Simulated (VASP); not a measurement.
# ZrO2: structure and properties in VASP, part 6 of 7

Aim: relax ZrO2, then compute properties on the relaxed cell. The start is a cell from a database of measured crystal structures.

VASP 6.6.1, plane waves and PAW; the level of theory is named at each step.

So far, gap on the k-mesh (eV): step 2 (relaxing cell and atoms (rev-vdW-DF2)) 3.63; step 5 (total and projected DOS (rev-vdW-DF2)) 3.60; step 8 (core-level energies (rev-vdW-DF2)) 3.63.

## (9) Bands along the symmetry lines (rev-vdW-DF2 + SOC)

This step: rev-vdW-DF2, spin-orbit coupling; plane waves and PAW (Zr_sv, O) (VASP 6.6.1).

The mesh alone shows little of the dispersion and can miss band extrema, so KPOINTS_OPT adds a path through the symmetry points after the self-consistent cycle. Spin-orbit coupling needs spinors and the noncollinear program, where each band holds one electron.

The input, INCAR:

```
SYSTEM = ZrO2
PREC = Accurate
ENCUT = 520
EDIFF = 1E-06
NELM = 100
ISMEAR = 0
SIGMA = 0.05
LREAL = .FALSE.
ALGO = Normal
GGA = MK
AGGAC = 0
LUSE_VDW = .TRUE.
PARAM1 = 0.1234
PARAM2 = 0.711357
ZAB_VDW = -1.8867
LASPH = .TRUE.
LNONCOLLINEAR = .TRUE.
MAGMOM = 0 0 0 0 0 0 0 0 0 0 0 0 0 0 0 0 0 0 0 0 0 0 0 0 0 0 0 0 0 0 0 0 0 0 0 0
NBANDS = 120
GGA_COMPAT = .FALSE.
LSORBIT = .TRUE.
LMAXMIX = 4
LORBIT = 11
LWAVE = .FALSE.
LCHARG = .FALSE.
KPAR = 8
```

The input, POSCAR:

```
ZrO2
1.0
    5.1476340698      0.0000000000      0.0000288461
    0.0000000000      5.2481547154      0.0000000000
   -0.8545391911      0.0000000000      5.2461993768
Zr O
4 8
Direct
    0.2769356940      0.0419720662      0.2096683446
    0.7230643060      0.5419720662      0.2903316554
    0.7230643060      0.9580279338      0.7903316554
    0.2769356940      0.4580279338      0.7096683446
    0.0732571363      0.3413453752      0.3372350184
    0.9267428637      0.8413453752      0.1627649816
    0.9267428637      0.6586546248      0.6627649816
    0.0732571363      0.1586546248      0.8372350184
    0.4473210472      0.7582589404      0.4801142094
    0.5526789528      0.2582589404      0.0198857906
    0.5526789528      0.2417410596      0.5198857906
    0.4473210472      0.7417410596      0.9801142094
```

The input, KPOINTS:

```
Automatic mesh
0
Gamma
4 4 4
0 0 0
```

The input, KPOINTS_OPT:

```
Line mode
12
Line-mode
Reciprocal
  0.00000000   0.00000000   0.00000000 GAMMA
  0.00000000   0.00000000   0.50000000 Y

  0.00000000   0.00000000   0.50000000 Y
 -0.43335461   0.00000000   0.57193708 H

 -0.43335461   0.00000000   0.57193708 H
 -0.50000000   0.00000000   0.50000000 C

 -0.50000000   0.00000000   0.50000000 C
 -0.50000000   0.50000000   0.50000000 E

 -0.50000000   0.50000000   0.50000000 E
 -0.56664539   0.50000000   0.42806292 M1

 -0.56664539   0.50000000   0.42806292 M1
 -0.50000000   0.50000000   0.00000000 A

 -0.50000000   0.50000000   0.00000000 A
 -0.50000000   0.00000000   0.00000000 X

 -0.50000000   0.00000000   0.00000000 X
 -0.56664539   0.00000000   0.42806292 H1

 -0.43335461   0.50000000   0.57193708 M
  0.00000000   0.50000000   0.50000000 D

  0.00000000   0.50000000   0.50000000 D
  0.00000000   0.50000000   0.00000000 Z

  0.00000000   0.00000000   0.50000000 Y
  0.00000000   0.50000000   0.50000000 D
```

Potentials, in the order of the species: Zr_sv and O (PBE family, release 64).

The run is started by

```console
mpirun -np 8 vasp_ncl
```

The program printed:

```text
[... set-up lines as in an earlier step ...]
 entering main loop
       N       E                     dE             d eps       ncg     rms          rms(c)
DAV:   1     0.993937011515E+03    0.99394E+03   -0.53510E+04  7200   0.163E+03
DAV:   2    -0.292106678336E+02   -0.10231E+04   -0.98163E+03  8536   0.470E+02
DAV:   3    -0.113739919568E+03   -0.84529E+02   -0.84021E+02  9008   0.129E+02
DAV:   4    -0.120376549932E+03   -0.66366E+01   -0.66294E+01 11880   0.285E+01
DAV:   5    -0.120879454153E+03   -0.50290E+00   -0.50285E+00  9640   0.547E+00    0.529E+01
DAV:   6    -0.965875360849E+02    0.24292E+02   -0.12709E+02  8592   0.508E+01    0.222E+01
DAV:   7    -0.966810521119E+02   -0.93516E-01   -0.97675E+00  9744   0.125E+01    0.130E+01
DAV:   8    -0.966220845777E+02    0.58968E-01   -0.93385E-01  8536   0.444E+00    0.126E+00
DAV:   9    -0.966235364121E+02   -0.14518E-02   -0.15801E-01  9608   0.158E+00    0.858E-01
DAV:  10    -0.966241372904E+02   -0.60088E-03   -0.21533E-02  8624   0.748E-01    0.439E-01
DAV:  11    -0.966248098836E+02   -0.67259E-03   -0.36181E-03 10088   0.315E-01    0.144E-01
DAV:  12    -0.966249570156E+02   -0.14713E-03   -0.24325E-04  9600   0.791E-02    0.347E-02
DAV:  13    -0.966249562943E+02    0.72122E-06   -0.11164E-04  9704   0.498E-02    0.189E-02
DAV:  14    -0.966249522795E+02    0.40148E-05   -0.38954E-05  9152   0.324E-02    0.120E-02
DAV:  15    -0.966249524543E+02   -0.17480E-06   -0.11820E-05  7752   0.154E-02    0.554E-03
DAV:  16    -0.966249523378E+02    0.11654E-06   -0.67496E-07  4536   0.415E-03
   1 F= -.96624952E+02 E0= -.96624952E+02  d E =-.354214E-16  mag=    -0.0000     0.0000     0.0000
 Start KPOINTS_OPT (optional k-point list driver)
k-point batch [1-30\132]
       N       E                     dE             ncg
DAV:   1     0.728481078220E+04   -0.36355E+05     7200
DAV:   2    -0.216779575915E+05   -0.28963E+05     8048
DAV:   3    -0.245072890760E+05   -0.28293E+04    10064
DAV:   4    -0.247320440718E+05   -0.22475E+03    11640
DAV:   5    -0.247484802800E+05   -0.16436E+02     9704
DAV:   6    -0.247490805874E+05   -0.60031E+00    11192
DAV:   7    -0.247491129905E+05   -0.32403E-01     9680
DAV:   8    -0.247491135814E+05   -0.59083E-03     9776
DAV:   9    -0.247491136000E+05   -0.18647E-04     7800
DAV:  10    -0.247491136006E+05   -0.58478E-06     5520
[...]
k-point batch [121-132\132]
       N       E                     dE             ncg
DAV:   1     0.408256844469E+05   -0.20388E+05     2880
DAV:   2     0.291688365185E+05   -0.11657E+05     3208
DAV:   3     0.280346149027E+05   -0.11342E+04     4008
DAV:   4     0.279465608847E+05   -0.88054E+02     4528
DAV:   5     0.279399761284E+05   -0.65848E+01     3968
DAV:   6     0.279397558782E+05   -0.22025E+00     4424
DAV:   7     0.279397443011E+05   -0.11577E-01     3896
DAV:   8     0.279397440997E+05   -0.20142E-03     3944
DAV:   9     0.279397440930E+05   -0.66475E-05     3208
DAV:  10     0.279397440928E+05   -0.20494E-06     2112
```

Wall time 6.6 min (8 MPI ranks of AMD EPYC 9R45, shared host); peak memory 12 GiB; 52 min of CPU time.

From OUTCAR (step 9):

```text
   k-points           NKPTS =     30   k-points in BZ     NKDIM =     30   number of bands    NBANDS=    120

   NELECT =      96.0000    total number of electrons

 E-fermi :   5.9337

 k-point     1 :       0.0000    0.0000    0.0000
  band No.  band energies     occupation
    ...
     92       5.2086      1.00000
     93       5.4828      1.00000
     94       5.4828      1.00000
     95       5.6591      1.00000
     96       5.6591      1.00000
     97       9.5733      0.00000
     98       9.5733      0.00000
     99      10.0523      0.00000
    100      10.0523      0.00000
    101      10.3016      0.00000
    ...

Total vdW correction in eV:     14.8974529

  Total        0.0391673      0.0139761      0.0567458      0.0000000      0.0000000     -0.0027938
  in kB        0.4427668      0.1579927      0.6414827      0.0000000      0.0000000     -0.0315823
  external PRESSURE =       0.4140807 kB  Pullay stress =       0.0000000 kB

 POSITION                                       TOTAL-FORCE (eV/Angst)
 -----------------------------------------------------------------------------------
      1.24639      0.22028      1.09997         0.003531      0.001253      0.000576
      3.47397      2.84435      1.52316        -0.003531      0.001253     -0.000576
      3.04670      5.02788      4.14626        -0.003531     -0.001253     -0.000576
      0.81912      2.40380      3.72307         0.003531     -0.001253      0.000576
      0.08892      1.79143      1.76920        -0.002853     -0.002251     -0.004533
      4.63144      4.41551      0.85392         0.002853     -0.002251      0.004533
      4.20417      3.45672      3.47702         0.002853      0.002251      0.004533
     -0.33835      0.83264      4.39230        -0.002853      0.002251     -0.004533
      1.89237      3.97946      2.51879         0.006529      0.001280      0.006057
      2.82800      1.35538      0.10434        -0.006529      0.001280     -0.006057
      2.40073      1.26869      2.72744        -0.006529     -0.001280     -0.006057
      1.46510      3.89277      5.14189         0.006529     -0.001280      0.006057
 -----------------------------------------------------------------------------------
    total drift:                               -0.000000      0.000000      0.000000

  FREE ENERGIE OF THE ION-ELECTRON SYSTEM (eV)
  ---------------------------------------------------
  free  energy   TOTEN  =       -96.6249523378 eV

  energy  without entropy=      -96.6249523378  energy(sigma->0) =      -96.62495234

Total vdW correction in eV:     14.8973598

 Spin-Orbit-Coupling matrix elements
 Ion:    1  E_soc:     -0.1334026
 Ion:    2  E_soc:     -0.1334026
 Ion:    3  E_soc:     -0.1334026
 Ion:    4  E_soc:     -0.1334026
 Ion:    5  E_soc:     -0.0002911
 Ion:    6  E_soc:     -0.0002911
 Ion:    7  E_soc:     -0.0002911
 Ion:    8  E_soc:     -0.0002911
 Ion:    9  E_soc:     -0.0002909
 Ion:   10  E_soc:     -0.0002909
 Ion:   11  E_soc:     -0.0002909
 Ion:   12  E_soc:     -0.0002909

 magnetization (x)
# of ion       s       p       d       tot
------------------------------------------
    1        0.000  -0.000  -0.000  -0.000
    2       -0.000   0.000   0.000   0.000
    3        0.000  -0.000  -0.000  -0.000
    4       -0.000   0.000   0.000   0.000
    5        0.000   0.000   0.000   0.000
    6       -0.000  -0.000   0.000  -0.000
    7        0.000   0.000   0.000   0.000
    8       -0.000  -0.000   0.000  -0.000
    9        0.000   0.000   0.000   0.000
   10       -0.000  -0.000   0.000  -0.000
   11        0.000   0.000   0.000   0.000
   12       -0.000  -0.000   0.000  -0.000
--------------------------------------------------
tot         -0.000   0.000   0.000   0.000

 magnetization (y)
# of ion       s       p       d       tot
------------------------------------------
    1        0.000  -0.000  -0.000  -0.000
    2        0.000  -0.000  -0.000  -0.000
    3        0.000  -0.000  -0.000  -0.000
    4        0.000  -0.000  -0.000  -0.000
    5        0.000  -0.000   0.000   0.000
    6        0.000  -0.000   0.000   0.000
    7        0.000  -0.000   0.000   0.000
    8        0.000  -0.000   0.000   0.000
    9        0.000   0.000   0.000   0.000
   10        0.000   0.000   0.000   0.000
   11        0.000   0.000   0.000   0.000
   12        0.000   0.000   0.000   0.000
--------------------------------------------------
tot          0.000   0.000  -0.000   0.000

 magnetization (z)
# of ion       s       p       d       tot
------------------------------------------
    1       -0.000   0.000   0.000   0.000
    2        0.000  -0.000  -0.000  -0.000
    3       -0.000   0.000   0.000   0.000
    4        0.000  -0.000  -0.000  -0.000
    5        0.000   0.000   0.000   0.000
    6       -0.000  -0.000   0.000  -0.000
    7        0.000   0.000   0.000   0.000
    8       -0.000  -0.000   0.000  -0.000
    9       -0.000  -0.000   0.000  -0.000
   10        0.000   0.000   0.000   0.000
   11       -0.000  -0.000   0.000  -0.000
   12        0.000   0.000   0.000   0.000
--------------------------------------------------
tot          0.000   0.000   0.000   0.000

[... 7 parts as in an earlier step ...]

[... 9 further parts left out ...]
```

This step gave:

```yaml
scf_cycles: 16
bands: 120
irreducible_k_points: 30
free_energy_toten: -96.6250 eV
fermi_energy: 5.934 eV
pressure: 0.04141 GPa
least_gap_on_mesh_and_path: 3.595 eV
least_direct_gap_on_mesh_and_path: 3.650 eV
conduction_bottom_at_k: 0.5, 0, 0
least_direct_gap_at_k: -0.5242, 0, 0.1557
```

On-site spin-orbit energy by atom:

```csv
atom,on-site spin-orbit energy (eV)
Zr1,-0.133
Zr2,-0.133
Zr3,-0.133
Zr4,-0.133
O5,0.000
O6,0.000
O7,0.000
O8,0.000
O9,0.000
O10,0.000
O11,0.000
O12,0.000
```

The electronic bands at the labelled points (eV, zero at the valence-band top; v1 is the highest filled band, c1 the lowest empty one):

```
          point     v4     v3     v2     v1    c1    c2    c3    c4
              Γ  -0.18  -0.18   0.00   0.00  3.91  3.91  4.39  4.39
0.55 of the way  -0.35  -0.35  -0.22  -0.22  4.02  4.02  4.37  4.37
              Y  -0.42  -0.42  -0.42  -0.42  4.18  4.18  4.18  4.18
0.45 of the way  -0.43  -0.43  -0.33  -0.33  3.95  3.95  4.12  4.12
              H  -0.55  -0.55  -0.27  -0.27  3.75  3.75  3.93  3.93
0.45 of the way  -0.48  -0.48  -0.33  -0.33  3.78  3.78  3.88  3.88
              C  -0.40  -0.40  -0.40  -0.40  3.83  3.83  3.83  3.83
0.45 of the way  -0.55  -0.55  -0.55  -0.55  3.90  3.90  3.91  3.91
              E  -0.67  -0.67  -0.64  -0.64  4.13  4.13  4.14  4.14
0.45 of the way  -0.67  -0.67  -0.64  -0.64  4.13  4.13  4.14  4.14
             M1  -0.66  -0.66  -0.64  -0.64  4.14  4.14  4.15  4.15
0.55 of the way  -0.68  -0.68  -0.68  -0.68  4.23  4.23  4.24  4.24
              A  -0.57  -0.57  -0.57  -0.57  4.28  4.28  4.28  4.28
0.45 of the way  -0.59  -0.59  -0.39  -0.39  3.95  3.95  4.19  4.19
              X  -0.36  -0.36  -0.08  -0.08  3.60  3.60  4.52  4.52
0.45 of the way  -0.41  -0.41  -0.04  -0.04  3.62  3.62  4.39  4.39
             H1  -0.55  -0.55  -0.27  -0.27  3.75  3.75  3.93  3.93
      jump to M  -0.66  -0.66  -0.64  -0.64  4.14  4.14  4.15  4.15
0.55 of the way  -0.60  -0.60  -0.58  -0.58  4.17  4.17  4.17  4.17
              D  -0.60  -0.60  -0.58  -0.58  4.30  4.30  4.31  4.31
0.45 of the way  -0.51  -0.51  -0.49  -0.49  4.38  4.38  4.39  4.39
              Z  -0.42  -0.42  -0.42  -0.42  4.47  4.47  4.47  4.47
      jump to Y  -0.42  -0.42  -0.42  -0.42  4.18  4.18  4.18  4.18
0.45 of the way  -0.54  -0.54  -0.53  -0.53  4.19  4.19  4.21  4.21
              D  -0.60  -0.60  -0.58  -0.58  4.30  4.30  4.31  4.31
```

Of the projections kept (Zr, O), the largest for each band there; the rest of the weight can lie on other orbitals:

```csv
point,v4,v3,v2,v1,c1,c2,c3,c4
Γ,O 0.95,O 0.95,O 1.00,O 1.00,Zr 0.96,Zr 0.96,Zr 0.98,Zr 0.98
Y,O 0.96,O 0.96,O 0.96,O 0.96,Zr 0.85,Zr 0.85,Zr 0.85,Zr 0.85
H,O 0.93,O 0.93,O 0.97,O 0.97,Zr 0.89,Zr 0.89,Zr 0.91,Zr 0.91
C,O 0.95,O 0.95,O 0.95,O 0.95,Zr 0.90,Zr 0.90,Zr 0.90,Zr 0.90
E,O 0.94,O 0.94,O 0.93,O 0.93,Zr 0.83,Zr 0.83,Zr 0.83,Zr 0.83
M1,O 0.93,O 0.93,O 0.93,O 0.93,Zr 0.83,Zr 0.83,Zr 0.83,Zr 0.83
```

The gap moves by -0.00 eV against rev-vdW-DF2, which ran on another mesh.

The path shows an indirect gap of 3.60 eV (valence top at Γ, conduction bottom at X). The least direct gap is 3.65 eV.

(Part 6 of 7 ends here.)

[Lines on the potential files, build, host, timing and source positions are cut from VASP's logs without a mark.]

[Logs are printed without paths, hosts, clocks, repeated set-up lines and the standing remarks that a program may print on its own settings, such as how far it seeks lower states.]

[Hosts, paths, dates, database ids (printed as entryN), source tags and the programs' standing remarks are cut or masked in the printed files.]

[A measured line is paired with the nearest computed mode of its activity, which favours agreement.]

[In band tables of VASP the shares of atoms and orbitals are scaled to a sum of 1 inside the atoms' spheres.]
